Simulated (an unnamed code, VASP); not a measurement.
**ZrSeS: VASP beside the unnamed code**

Aim: how closely do two programs agree when they are given the same cell, functional and k mesh? Of the first pair: The structure shown is the start of the unnamed-code relaxation below; VASP solves that cell, so the two are compared at the walk's first step.

Main program and level: unnamed code; plane waves, with VASP 6.6.1 beside it; PBE.

### 1. Starting point

The cell holds 3 atoms: 1 Zr, 1 Se and 1 S. Its edges and angles: a = 3.611 Å, b = 3.611 Å, c = 29.845 Å, α = 90.0°, β = 90.0°, γ = 120.0°. Vacuum lies along c. The height across the vacuum is the one that the program set for its solve, not the one typed.

### 2. The unnamed code: relaxation, PBE

The unnamed code runs on its default PAW (the set named soft_2) files.

The two programs are compared at the cell with which this relaxation starts, whose forces are those of its first step.

Contents of input.yaml:

```yaml
crystal:
  lattice:
    - [3.61058387, 0.0, 0.0]
    - [-1.80529194, 3.12685736, 0.0]
    - [0.0, 0.0, 18.92030911]
  atoms:
    - { symbol: Zr, position: [0.0, 0.0, 0.49288607] }
    - { symbol: Se, position: [0.66666667, 0.33333333, 0.57988003] }
    - { symbol: S, position: [0.33333333, 0.66666667, 0.42011997] }
  periodic: [true, true, false]
kpoints:
  mp_grid: { grid: [7, 7, 1] }
scf:
  occupations: { method: fermi_dirac, width: 0.05 }
hamiltonian:
  xc: pbe
  pseudopotentials: { kind: paw }
output:
  forces: true
  stress: true
relax:
  f_tol: 0.02
  max_steps: 50
  cell: {}
```

Launch:

```console
$ dft run input.yaml --threads 4 --pin off --max-ram 8192MiB --backend cpu --events-out ev --progress --plain --runs-dir out
```

Numbers of over 12 decimals in the logs are rounded to 6 here.

The program printed:

```text
Warning: crystal.periodic: the lattice vector that does not repeat stood 0.000° off the slab's normal, 18.920 Å along it as the deck builds it. The run solves the slab on a vector along the normal, 29.845 Å long, with every atom where it was (on the deck's vector they left 15.90 Å outside them, and the widest stretch free of ions among them is 1.65 Å). A fractional position that the run reports is one of the run's ce [...]
crystal.periodic: the lattice vector that does not repeat stood 0.000° off the slab's normal, 18.920 Å along it as the deck builds it. The run solves the slab on a vector along the normal, 29.845 Å long, with every atom where it was (on the deck's vector they left 15.90 Å outside them, and the widest stretch free of ions among them is 1.65 Å). A fractional position that the run reports is one of the run's cell, which [...]
Engine: dft, x86_64-unknown-linux-gnu
Pseudopotentials: kind: paw
Pseudopotential: Zr, paw, valence charge 12, recommended cutoff 420 eV (normal), Zr.paw
Pseudopotential: Se, paw, valence charge 16, recommended cutoff 420 eV (normal), Se.paw
Pseudopotential: S, paw, valence charge 6, recommended cutoff 420 eV (normal), S.paw
Functional definition: PBE
  parameter kappa = 0.804
  parameter beta = 0.066725
  exchange = pbe_x(kappa = kappa, mu = beta*pi^2/3)
  correlation = pbe_c(beta = beta)
Crystal: 3 atoms, lattice volume = 336.948 Å³
Basis set: ecut = 420 eV, 6519 PW (Γ), exchange–correlation on 50×50×400 points (8 copies of the dense FFT grid, shifted against one another)
Bands: 21, of which v1, the nominal top of the filled ones, is band 17 counted from 1 (16 counted from 0)
Symmetry: 6 space group operations
Space group: P3m1 (ITA 156), of the structure as read, at distance tolerance 7.0e-5 Å
k-points: 8 of 49 (time reversal used)
Non-local potential: Zr, projectors of the file, l = 0: 3, l = 1: 2, l = 2: 2, l = 3: 2
Non-local potential: Se, projectors of the file, l = 0: 2, l = 1: 2, l = 2: 3, l = 3: 1
Non-local potential: S, projectors of the file, l = 0: 2, l = 1: 2, l = 2: 2
PAW form: soft (Blöchl's): semilocal exchange-correlation on the pseudo side does not see the compensation charge
PAW one-centre angular grid: Zr, 590 points (default); XC on 64 Gauss nodes
PAW one-centre angular grid: Se, 590 points (default); XC on 64 Gauss nodes
PAW one-centre angular grid: S, 110 points (default); XC on 64 Gauss nodes
Initial density: superposition of atomic densities (neutral atoms: chi_scale 0, normalization atom), corrected by the library's trained network
Initial wavefunctions: pseudopotential atomic-orbital guess
Functional: x = pbe(κ = 0.804, μ = 0.219515), c = pbe(β = 0.066725)
SCF iter   1: F=—  HF=-10559.224380 eV  |F-HF|=—  |Δ(HF+E_count)|=         —  Δρ=1.07e-3  dr2=3.43e-2  ethr=1.77e-3  ⟨swp⟩=12.2  Hψ=1253  notcnv=0
[...]
SCF iter   6: F=—  HF=-10559.349712 eV  |F-HF|=—  |Δ(HF+E_count)|=   5.35e-5  Δρ=4.16e-5  dr2=1.66e-5  ethr=1.67e-7  ⟨swp⟩=3.4  Hψ=361  notcnv=0
SCF iter   7: F=-10559.349711 eV  HF=-10559.349711 eV  |F-HF|=3.00e-8  |Δ(HF+E_count)|=   1.21e-6  Δρ=9.89e-6  dr2=2.13e-7  ethr=8.82e-10  ⟨swp⟩=6.2  Hψ=947  notcnv=0
SCF 3 converged in 7 iterations: F = -10559.349711 eV  dr2 = 2.13e-7
relax step   3: F+E_penalty+E_count = -10559.34971079 eV  Δ(F+E_penalty+E_count) = -4.365e-2 eV  max|allowed force component| = 8.722e-2 eV/Å  Δτ_max = 0.0939 Å  P = -0.403 N/m  Ω = 367.195 Å³  energy of the carried Pulay correction = -7.045e-4 eV  fix = [c, alpha, beta]  reactions: c -0.000 N/m  (7 SCF iters, dr2 threshold 3.00e-7 eV, accepted)
[...]
relax step   4: F+E_penalty+E_count = -10559.35307779 eV  Δ(F+E_penalty+E_count) = -3.367e-3 eV  max|allowed force component| = 2.598e-2 eV/Å  Δτ_max = 0.0171 Å  P = -0.041 N/m  Ω = 362.811 Å³  energy of the carried Pulay correction = -6.062e-4 eV  fix = [c, alpha, beta]  reactions: c -0.000 N/m  (7 SCF iters, dr2 threshold 3.00e-7 eV, accepted)
[...]
relax step   5: F+E_penalty+E_count = -10559.35314644 eV  Δ(F+E_penalty+E_count) = -6.865e-5 eV  max|allowed force component| = 4.745e-3 eV/Å  Δτ_max = 0.0023 Å  P = +0.006 N/m  Ω = 362.279 Å³  energy of the carried Pulay correction = -5.942e-4 eV  fix = [c, alpha, beta]  reactions: c +0.000 N/m  (6 SCF iters, dr2 threshold 4.22e-8 eV, accepted)
[...]
relax step   6: F+E_penalty+E_count = -10559.35380237 eV  Δ(F+E_penalty+E_count) = -6.559e-4 eV  max|allowed force component| = 4.821e-3 eV/Å  Δτ_max = 0.0000 Å  P = +0.009 N/m  Ω = 362.279 Å³  fix = [c, alpha, beta]  reactions: c +0.000 N/m  stress off target by 8.79e-3 N/m on what of the cell is left free  SCF on the basis re-selected at this cell (its energy is not comparable with the rows above)  (10 SCF iters)
basis re-selected at this cell: Δ(F+E_penalty+E_count) = -6.559e-4 eV, ΔP = +0.003 N/m vs the last step (what re-selecting the basis moved, of the pressure what is left beyond the Pulay correction that the steps carried, after the strain that the cell walked since its last selection, with what the two solves' SCF thresholds leave and, on support functions, any second-order correction that the steps lacked; it is no measure of the basis error at this ecutwfc). The dense FFT grid was sized anew with the basis: this SCF ran on 27×27×200 points, the steps before it on 25×25×200, so part of this shift can come from that change (see relax.cell in the input reference). [rest of the remark cut]
SCF converged after 10 iterations
Free energy (F): -10559.353802 eV
Harris-Foulkes:  -10559.353802 eV  (|F-HF|=6.91e-11)
Internal energy: -10559.353748 eV  (E = F + TS)
E sigma→0 (E₀):  -10559.353775 eV
Entropy (-TS):   -0.000055 eV (-0.018 meV/atom)
Fermi energy:    -5.512618 eV
--- Per-component energies (eV) ---
  E_band       = -1004.011202
  E_kinetic    = 557.394015
  E_local      = -55218.026791  (includes V_loc(G=0)·N_el)
  E_nonlocal   = -489.772025
  E_hartree    = 27194.163705
  E_xc         = -363.556205
  E_vxc        = -377.132920  (∫ρ·V_xc dr)
  E_paw        = -5464.554095  (= ΣΔE_a)
  E_vpaw       = 135.199656  (= ΣTr[D̂ρ^β])
  E_aug_tail   = -0.000569  (compensation charges beyond the density's cutoff)
  E_ewald      = 23224.998218
  E_smearing   = -0.000055  (= −TS)
  E_closure    = 0.000000  (closes the sum)
  Σ components = -10559.353802   (vs F -10559.353802, Δ=0.00e0)
--- Forces (eV/Å), atoms counted from 1 ---
  atom   1  Zr     0.00000000     0.00000000     0.00482050
  atom   2  Se     0.00000000    -0.00000000    -0.00214381
  atom   3  S     -0.00000000     0.00000000    -0.00267681
  max |Σ_I F_I| component: 1.18e-7 eV/Å
--- 2D stress c σ (N/m, compression-positive) ---
        0.008786       0.000000       0.000000
        0.000000       0.008786       0.000000
        0.000000       0.000000       0.000000
  P = ½ c Tr σ = 0.0088 N/m
--- Relaxed structure (5 steps of the walk, 5 accepted, 1 SCFs on fresh bases) ---
  F+E_penalty+E_count = -10559.35380237 eV   max|allowed force component| = 4.821e-3 eV/Å   (the final SCF, on the basis selected at the relaxed cell)
  cell:  # Å, volume = 362.2790 Å³
    - [3.743841, 2.9932937239908534e-9, 0]
    - [-1.871921, 3.242261, 0]
    - [0, 0, 29.845419]
  atoms:
    - { symbol: Zr, position: [-2.181969206100178e-19, -1.0909846030501033e-19, 0.312668] }
    - { symbol: Se, position: [0.666667, 0.333333, 0.367515] }
    - { symbol: S, position: [0.333333, 0.666667, 0.266223] }
```

Wall time 4 s (4 threads of AMD EPYC 9R45 (Zen 5), shared host); peak memory 0.68 GiB.

In the SCF lines HF is the Harris–Foulkes energy and dr2 the Hartree energy of the density residual, in eV; the loop may stop once dr2 is under the threshold and the program's other checks hold. Hψ counts applications of the Hamiltonian.

### 3. VASP: single point, PBE, start cell, pair 1

The same cell, functional, mesh and smearing now go to VASP, with its own data sets.

Lines of VASP's logs that name or quote its potential files are left out.

Contents of INCAR:

```
SYSTEM = ZrSeS
PREC = Accurate
ENCUT = 400
EDIFF = 1E-06
NELM = 120
ISMEAR = -1
SIGMA = 0.05
LREAL = .FALSE.
ALGO = Normal
GGA = PE
NBANDS = 18
LASPH = .TRUE.
LORBIT = 11
LWAVE = .FALSE.
LCHARG = .FALSE.
ISIF = 2
LDIPOL = .TRUE.
IDIPOL = 3
DIPOL = 0.5 0.5 0.315
LVHAR = .TRUE.
GGA_COMPAT = .FALSE.
EFERMI = MIDGAP
NELMDL = -8
```

Contents of POSCAR:

```
ZrSeS
1.0
    3.6105840000      0.0000000000      0.0000000000
   -1.8052920000      3.1268570000      0.0000000000
    0.0000000000      0.0000000000     29.8454190000
Zr Se S
1 1 1
Direct
    0.0000000000      0.0000000000      0.3124619225
    0.6666666667      0.3333333333      0.3676111567
    0.3333333333      0.6666666667      0.2663323306
```

Contents of KPOINTS:

```
Automatic mesh
0
Gamma
7 7 1
0 0 0
```

The projector-augmented-wave data sets are Zr_sv, Se and S (PBE family, release 64).

Launch:

```console
$ mpirun -np 1 vasp_std
```

The program printed:

```text
[banner, memory and clock lines left out]
running    1 mpi-ranks, on    1 nodes
 distrk:  each k-point on    1 cores,    1 groups
 distr:  one band on    1 cores,    1 groups

 POSCAR found type information on POSCAR ZrSeS
 POSCAR found :  3 types and       3 ions
 LDA part: xc-table for (Slater+PW92), standard interpolation
 POSCAR, INCAR and KPOINTS ok, starting setup
 FFT: planning ... GRIDC
 FFT: planning ... GRID_SOFT
 FFT: planning ... GRID
 WAVECAR not read
 entering main loop
       N       E                     dE             d eps       ncg     rms          rms(c)
DAV:   1     0.135662065036E+03    0.13566E+03   -0.93322E+03   392   0.790E+02
DAV:   2    -0.489752423892E+01   -0.14056E+03   -0.13749E+03   388   0.196E+02
DAV:   3    -0.217449178692E+02   -0.16847E+02   -0.16800E+02   524   0.597E+01
DAV:   4    -0.220324954469E+02   -0.28758E+00   -0.28706E+00   408   0.852E+00
DAV:   5    -0.220461681672E+02   -0.13673E-01   -0.13667E-01   480   0.145E+00
DAV:   6    -0.220463083952E+02   -0.14023E-03   -0.14022E-03   416   0.173E-01
DAV:   7    -0.220463145666E+02   -0.61714E-05   -0.61715E-05   480   0.264E-02
DAV:   8    -0.220463146373E+02   -0.70706E-07   -0.70091E-07   368   0.406E-03    0.168E+01
DAV:   9    -0.204577460139E+02    0.15886E+01   -0.53892E+00   328   0.132E+01    0.761E+00
DAV:  10    -0.203803399233E+02    0.77406E-01   -0.71278E-01   438   0.441E+00    0.274E+00
DAV:  11    -0.203819270706E+02   -0.15871E-02   -0.91553E-02   390   0.184E+00    0.869E-01
DAV:  12    -0.203788702013E+02    0.30569E-02   -0.14292E-02   414   0.840E-01    0.300E-01
DAV:  13    -0.203781954432E+02    0.67476E-03   -0.13842E-03   392   0.228E-01    0.149E-01
DAV:  14    -0.203776721206E+02    0.52332E-03   -0.45782E-04   408   0.112E-01    0.425E-02
[...]
DAV:  19    -0.203780762424E+02   -0.81562E-04   -0.37488E-06   376   0.786E-03    0.542E-03
DAV:  20    -0.203780970115E+02   -0.20769E-04   -0.88729E-07   340   0.405E-03    0.351E-03
DAV:  21    -0.203781484803E+02   -0.51469E-04   -0.44382E-06   350   0.572E-03    0.206E-03
DAV:  22    -0.203781642170E+02   -0.15737E-04   -0.37648E-07   308   0.207E-03    0.130E-03
DAV:  23    -0.203781815107E+02   -0.17294E-04   -0.87548E-07   300   0.243E-03    0.105E-03
DAV:  24    -0.203781839694E+02   -0.24587E-05   -0.47711E-08   312   0.846E-04    0.231E-04
DAV:  25    -0.203781893051E+02   -0.53357E-05   -0.18707E-07   294   0.107E-03    0.388E-04
DAV:  26    -0.203781900182E+02   -0.71307E-06   -0.13257E-08   288   0.423E-04
   1 F= -.20378190E+02 E0= -.20377799E+02  d E =-.781844E-03
```

(Part 1 of 2 ends here.)

[Lines on the potential files, build, host, timing and source positions are cut from VASP's logs without a mark.]

[Logs are printed without paths, hosts, clocks, repeated set-up lines and the standing remarks that a program may print on its own settings, such as how far it seeks lower states.]

[Hosts, paths, dates, database ids (printed as entryN), source tags and the programs' standing remarks are cut or masked in the printed files.]

[VASP runs that did not converge can be left out without a line of their own.]
